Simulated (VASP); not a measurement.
# LuSb (Fm-3m) in VASP: a series of runs

The runs below take LuSb through single point, with PBEsol.

Everything below comes from runs of VASP 6.6.1. Logs are shortened: lines on timing, memory, paths and dates and some standing lists are left out, and cuts for length are marked.

## (1) The cell of the first run

It takes space group Fm-3m (No. 225, cubic). Conventional cell: a = 5.767 Å, b = 5.767 Å, c = 5.767 Å, α = 90.00°, β = 90.00°, γ = 90.00°. Lu (site symmetry m-3m) has 6 Sb at 2.88 Å within 3.8 Å. Sb (site symmetry m-3m) has 6 Lu at 2.88 Å within 3.8 Å.

## (2) Single point, PBEsol

File INCAR:

```
  PREC = Accurate
  ENCUT = 520
  EDIFF = 1E-6
  ISMEAR = -1
  SIGMA = 0.1
  LREAL = F
  LASPH = T
  NELM = 60
  ALGO = Normal
  ISIF = 2
  LWAVE = F
  LCHARG = F
  GGA = PS
  NBANDS = 22
```

File KPOINTS:

```
regular mesh
0
Gamma
  9 9 9
```

File POSCAR:

```
LuSb
1.0
    0.0000000000      2.8835580774      2.8835580774
    2.8835580774      0.0000000000      2.8835580774
    2.8835580774      2.8835580774      0.0000000000
Lu Sb
1 1
Direct
    0.0000000000      0.0000000000      0.0000000000
    0.5000000000      0.5000000000      0.5000000000
```

Potentials or basis: VASP PAW PBE potentials, release 64 (Lu, Sb).

Launch:

```sh
$ cat potpaw_PBE.64/Lu/POTCAR potpaw_PBE.64/Sb/POTCAR > POTCAR
$ mpirun -np 1 vasp_std > vasp.out
```

OUTCAR:

```text
PREC = Accurate
   ENCUT = 520
   EDIFF = 1E-6
   ISMEAR = -1
   LREAL = F
   LASPH = T
   NELM = 60
   ISIF = 2
   GGA = PS

 ion  position               nearest neighbor table
   1  0.000  0.000  0.000-   2 2.88   2 2.88   2 2.88   2 2.88   2 2.88   2 2.88
   2  0.500  0.500  0.500-   1 2.88   1 2.88   1 2.88   1 2.88   1 2.88   1 2.88

  LATTYP: Found a face centered cubic cell.
 ALAT       =     5.7671161548

  Lattice vectors:

 A1 = (   0.0000000000,   2.8835580774,   2.8835580774)
 A2 = (   2.8835580774,   0.0000000000,   2.8835580774)
 A3 = (   2.8835580774,   2.8835580774,   0.0000000000)

Analysis of symmetry for initial positions (statically):
=====================================================================
 Subroutine PRICEL returns:
 Original cell was already a primitive cell.

 Routine SETGRP: Setting up the symmetry group for a
 face centered cubic supercell.

 Subroutine GETGRP returns: Found 48 space group operations
 (whereof 48 operations were pure point group operations)
 out of a pool of 48 trial point group operations.

The static configuration has the point symmetry O_h .

Analysis of symmetry for dynamics (positions and initial velocities):
=====================================================================
 Subroutine PRICEL returns:
 Original cell was already a primitive cell.

 Routine SETGRP: Setting up the symmetry group for a
 face centered cubic supercell.

 Subroutine GETGRP returns: Found 48 space group operations
 (whereof 48 operations were pure point group operations)
 out of a pool of 48 trial point group operations.

The dynamic configuration has the point symmetry O_h .

 Subroutine INISYM returns: Found 48 space group operations
 (whereof 48 operations are pure point group operations),
 and found     1 'primitive' translations

----------------------------------------------------------------------------------------

                                     Primitive cell

  volume of cell :      47.9530

  direct lattice vectors                    reciprocal lattice vectors
     0.000000000  2.883558077  2.883558077    -0.173396889  0.173396889  0.173396889
     2.883558077  0.000000000  2.883558077     0.173396889 -0.173396889  0.173396889
     2.883558077  2.883558077  0.000000000     0.173396889  0.173396889 -0.173396889

  length of vectors
     4.077966941  4.077966941  4.077966941     0.300332222  0.300332222  0.300332222

  position of ions in fractional coordinates (direct lattice)
     0.000000000  0.000000000  0.000000000
     0.500000000  0.500000000  0.500000000

  ion indices of the primitive-cell ions
   primitive index   ion index
                 1           1
                 2           2

----------------------------------------------------------------------------------------

 KPOINTS: regular mesh

Automatic generation of k-mesh.
 Grid dimensions read from file:
 generate k-points for:    9    9    9

 Generating k-lattice:

  Cartesian coordinates                     Fractional coordinates (reciprocal lattice)
    -0.019266321  0.019266321  0.019266321     0.111111111  0.000000000  0.000000000
     0.019266321 -0.019266321  0.019266321     0.000000000  0.111111111  0.000000000
     0.019266321  0.019266321 -0.019266321     0.000000000  0.000000000  0.111111111

  Length of vectors
     0.033370247  0.033370247  0.033370247

  Shift w.r.t. Gamma in fractional coordinates (k-lattice)
     0.000000000  0.000000000  0.000000000

 Subroutine IBZKPT returns following result:
 ===========================================

 Found     35 irreducible k-points:

 Following reciprocal coordinates:
            Coordinates               Weight
  0.000000  0.000000  0.000000      1.000000
  0.111111  0.000000  0.000000      8.000000
  0.222222  0.000000  0.000000      8.000000
  0.333333  0.000000  0.000000      8.000000
  0.444444  0.000000  0.000000      8.000000
  0.111111  0.111111  0.000000      6.000000
[... 16 lines left out ...]
 -0.333333  0.333333  0.000000     12.000000
  0.444444  0.444444  0.000000      6.000000
 [... further k-points ...]
   k-points           NKPTS =     35   k-points in BZ     NKDIM =     35   number of bands    NBANDS=     22
   number of dos      NEDOS =    301   number of ions     NIONS =      2
   total plane-waves  NPLWV =  27000
   dimension x,y,z NGX =    30 NGY =   30 NGZ =   30
   dimension x,y,z NGXF=    60 NGYF=   60 NGZF=   60
   ions per type =               1   1
   NGX,Y,Z   is equivalent  to a cutoff of  12.23, 12.23, 12.23 a.u.
   NGXF,Y,Z  is equivalent  to a cutoff of  24.46, 24.46, 24.46 a.u.
 SYSTEM =  unknown system
   PREC   = accura    normal or accurate (medium, high low for compatibility)
   ISTART =      0    job   : 0-new  1-cont  2-samecut
   ICHARG =      2    charge: 1-file 2-atom 10-const
   ISPIN  =      1    spin polarized calculation?
   LNONCOLLINEAR =      F non collinear calculations
   LSORBIT =      F    spin-orbit coupling
   LASPH  =      T    aspherical Exc in radial PAW
   ENCUT  =  520.0 eV  38.22 Ry    6.18 a.u.   7.58  7.58  7.58*2*pi/ulx,y,z
   NELM   =     60;   NELMIN=  2; NELMDL= -5     # of ELM steps
   EDIFF  = 0.1E-05   stopping-criterion for ELM
   LREAL  =      F    real-space projection
   EDIFFG = 0.1E-04   stopping-criterion for IOM
   NSW    =      0    number of steps for IOM
   IBRION =     -1    ionic relax: 0-MD 1-quasi-New 2-CG
   NFREE  =      0    steps in history (QN), initial steepest desc. (CG)
   ISIF   =      2    stress and relaxation
   ISYM   =      2    0-nonsym 1-usesym 2-fastsym
   POTIM  = 0.5000    time-step for ionic-motion
   TEBEG  =    0.0;   TEEND  =   0.0 temperature during run
   PSTRESS=    0.0 pullay stress
   NELECT =      30.0000    total number of electrons
   NUPDOWN=      -1.0000    fix difference up-down
   EMIN   =  10.00;   EMAX   =-10.00  energy-range for DOS
   EFERMI =   0.00;   METHOD = LEGACY
   ISMEAR =    -1;   SIGMA  =   0.10  broadening in eV -4-tet -1-fermi 0-gaus
   EFERMI_NEDOS =   21; number of points for ismear=-14 and -15
   IALGO  =     38    algorithm
   IMIX   =      4    mixing-type and parameters
     AMIX     =   0.40;   BMIX     =  1.00
     AMIX_MAG =   1.60;   BMIX_MAG =  1.00
  volume/ion in A,a.u.               =      23.98       161.80
  Fermi-wavevector in a.u.,A,eV,Ry     =   1.400156  2.645912 26.673377  1.960438
  Thomas-Fermi vector in A             =   2.523145
   LORBIT       =      0    0 simple, 1 ext, 2 COOP (PROOUT), +10 PAW based schemes
   GGA     = PS    functional components
   LHFCALC =     F    Hartree Fock is set to
   AEXX    =    0.0000 exact exchange contribution
   IVDW    =     0    specifies the selected vdW correction
   LEPSILON=     F    determine dielectric tensor
   LRPA    =     F    only Hartree local field effects (RPA)
 non-spin polarized calculation
  energy-cutoff  :      520.00
  volume of cell :       47.95
 maximum number of plane-waves:      1311
   NGX = 15   NGY = 15   NGZ = 15

 number of electron      30.0000003 magnetization

 Free energy of the ion-electron system (eV)
  ---------------------------------------------------
  ext. energy  EPLUGINS =         0.00000000
  ---------------------------------------------------
  free energy    TOTEN  =       -11.37507979 eV

  energy without entropy =      -11.36363631  energy(sigma->0) =      -11.36935805

 E-fermi :   6.0297     XC(G=0): -11.1808

 val. band max:        5.9858458768   @ k =  -0.4444   0.4444   0.0000
 cond. band min:       6.0974136410   @ k =   0.2222   0.2222   0.0000
 fundamental gap:      0.1115677642
 Fermi energy:         6.0296538496

 k-point     1 :       0.0000    0.0000    0.0000
  band No.  band energies     occupation
      1     -50.0487      2.00000
      2     -20.7426      2.00000
      3     -20.7426      2.00000
      4     -20.7426      2.00000
      5      -5.0901      2.00000
      6       1.1126      2.00000
[... 14 lines left out ...]
     21      11.2408      0.00000
     22      12.8147      0.00000

 k-point     2 :       0.1111    0.0000    0.0000
  band No.  band energies     occupation
      1     -50.0483      2.00000
      2     -20.7579      2.00000
      3     -20.7430      2.00000
      4     -20.7430      2.00000
      5      -4.9076      2.00000
      6       1.1080      2.00000
[... 14 lines left out ...]
     21      12.2003      0.00000
     22      13.3546      0.00000

 k-point     3 :       0.2222    0.0000    0.0000
  band No.  band energies     occupation
      1     -50.0474      2.00000
      2     -20.7962      2.00000
      3     -20.7439      2.00000
      4     -20.7439      2.00000
      5      -4.3873      2.00000
      6       1.0938      2.00000
[... 14 lines left out ...]
     21      13.3699      0.00000
     22      14.4498      0.00000

 k-point     4 :       0.3333    0.0000    0.0000
  band No.  band energies     occupation
      1     -50.0464      2.00000
      2     -20.8390      2.00000
      3     -20.7448      2.00000
      4     -20.7448      2.00000
      5      -3.6264      2.00000
      6       1.0537      2.00000
[... 14 lines left out ...]
     21      12.6991      0.00000
     22      15.0350      0.00000

 k-point     5 :       0.4444    0.0000    0.0000
  band No.  band energies     occupation
      1     -50.0457      2.00000
      2     -20.8666      2.00000
      3     -20.7455      2.00000
      4     -20.7455      2.00000
      5      -2.9073      2.00000
      6       0.7165      2.00000
[... 417 lines left out ...]
 k-point    22 :      -0.4444    0.3333    0.0000
  band No.  band energies     occupation
      1     -50.0444      2.00000
      2     -20.8361      2.00000
      3     -20.8008      2.00000
      4     -20.7719      2.00000
      5      -3.0024      2.00000
      6       1.1223      2.00000
[... 14 lines left out ...]
     21      12.9231      0.00000
     22      15.8618      0.00000

 k-point    23 :      -0.3333    0.3333    0.0000
  band No.  band energies     occupation
      1     -50.0446      2.00000
      2     -20.8238      2.00000
      3     -20.8174      2.00000
      4     -20.7612      2.00000
      5      -2.8555      2.00000
      6       1.1157      2.00000
[... 14 lines left out ...]
     21      13.0994      0.00000
     22      15.3323      0.00000

 k-point    24 :       0.4444    0.4444    0.0000
  band No.  band energies     occupation
      1     -50.0443      2.00000
      2     -20.8444      2.00000
      3     -20.7840      2.00000
      4     -20.7840      2.00000
      5      -3.2657      2.00000
      6       1.1303      2.00000
[... 14 lines left out ...]
     21      12.7718      0.00000
     22      18.0124      0.00000

 [... further k-points ...]
[... 5 lines left out ...]
  --------------------------------------------------------------------------------------
  -------------------------------------------------------------------------------------
  Total        3.0723969      3.0723969      3.0723969     -0.0000000      0.0000000     -0.0000000
  in kB      102.6530341    102.6530341    102.6530341     -0.0000000      0.0000000     -0.0000000
  external PRESSURE =     102.6530341 kB  Pullay stress =       0.0000000 kB

 VOLUME and BASIS-vectors are now :
 -----------------------------------------------------------------------------
  energy-cutoff  :      520.00
  volume of cell :       47.95
      direct lattice vectors                 reciprocal lattice vectors
     0.000000000  2.883558077  2.883558077    -0.173396889  0.173396889  0.173396889
     2.883558077  0.000000000  2.883558077     0.173396889 -0.173396889  0.173396889
     2.883558077  2.883558077  0.000000000     0.173396889  0.173396889 -0.173396889

 POSITION                                       TOTAL-FORCE (eV/Angst)
 -----------------------------------------------------------------------------------
      0.00000      0.00000      0.00000         0.000000      0.000000     -0.000000
      2.88356      2.88356      2.88356         0.000000      0.000000      0.000000
 -----------------------------------------------------------------------------------
    total drift:                               -0.000000      0.000000      0.000000

  FREE ENERGIE OF THE ION-ELECTRON SYSTEM (eV)
  ---------------------------------------------------
  free  energy   TOTEN  =       -11.3750797898 eV

  energy  without entropy=      -11.3636363081  energy(sigma->0) =      -11.36935805
```

Run time: 20 s. Hardware: 1 thread of AMD EPYC 9R45 (Zen 5), shared host; peak memory 0.17 GiB.

What came out:

```yaml
Free_energy: -11.3751 eV
Pressure: 10.3 GPa
Band_gap_on_the_k_mesh: zero (bands 15 and 16 overlap by 1.86 eV)
```

Levels at points of the mesh, in eV from the Fermi level:
```csv
k point,band 12,band 13,band 14,band 15,band 16,band 17,band 18,band 19
"(0.00, 0.00, 0.00)",-4.84,1.12,1.12,1.12,1.29,1.29,1.29,2.13
```

Caveat: the cell stands under pressure; the PAW data sets were made with another functional, which shifts forces and pressure a little; spin-orbit coupling is left out, which moves the levels of the heavy elements.

## (3) Single point, PBEsol

This run uses another cell than the first one, of 25.27 Å³/atom.

File INCAR:

```
SYSTEM = LuSb
ALGO = Normal
EDIFF = 1E-7
ENCUT = 520
GGA = PS
ISIF = 2
ISMEAR = -1
LASPH = .True.
LCHARG = .False.
LREAL = .False.
LWAVE = .False.
NBANDS = 22
NELM = 100
PREC = Accurate
SIGMA = 0.1
```

File KPOINTS:

```
k-points
0
Gamma
  9 9 9
  0 0 0
```

File POSCAR:

```
LuSb
1.0
    0.0000000000      2.9343202602      2.9343202602
    2.9343202602      0.0000000000      2.9343202602
    2.9343202602      2.9343202602      0.0000000000
Lu Sb
1 1
Direct
    0.0000000000      0.0000000000      0.0000000000
    0.5000000000      0.5000000000      0.5000000000
```

Potentials or basis: VASP PAW PBE potentials, release 64 (Lu, Sb).

Launch:

```sh
$ cat potpaw_PBE.64/Lu/POTCAR potpaw_PBE.64/Sb/POTCAR > POTCAR
$ mpirun -np 1 vasp_std > vasp.out
```

Wall time 22 s (1 thread of AMD EPYC 9R45 (Zen 5), shared host); peak memory 0.18 GiB.

Results (log left out):

- Free energy: -11.4991 eV
- Pressure: 5.2 GPa
- Band gap on the k mesh: zero (bands 15 and 16 overlap by 1.85 eV)

Levels at points of the mesh, in eV from the Fermi level:
| k point | band 13 | band 14 | band 15 | band 16 | band 17 | band 18 |
| --- | --- | --- | --- | --- | --- | --- |
| (0.00, 0.00, 0.00) | 1.12 | 1.12 | 1.12 | 1.14 | 1.14 | 1.14 |

Caveat: the cell stands under pressure; the PAW data sets were made with another functional, which shifts forces and pressure a little; spin-orbit coupling is left out, which moves the levels of the heavy elements.

The gap in the log of VASP goes by the Fermi energy; the results here count the filled bands.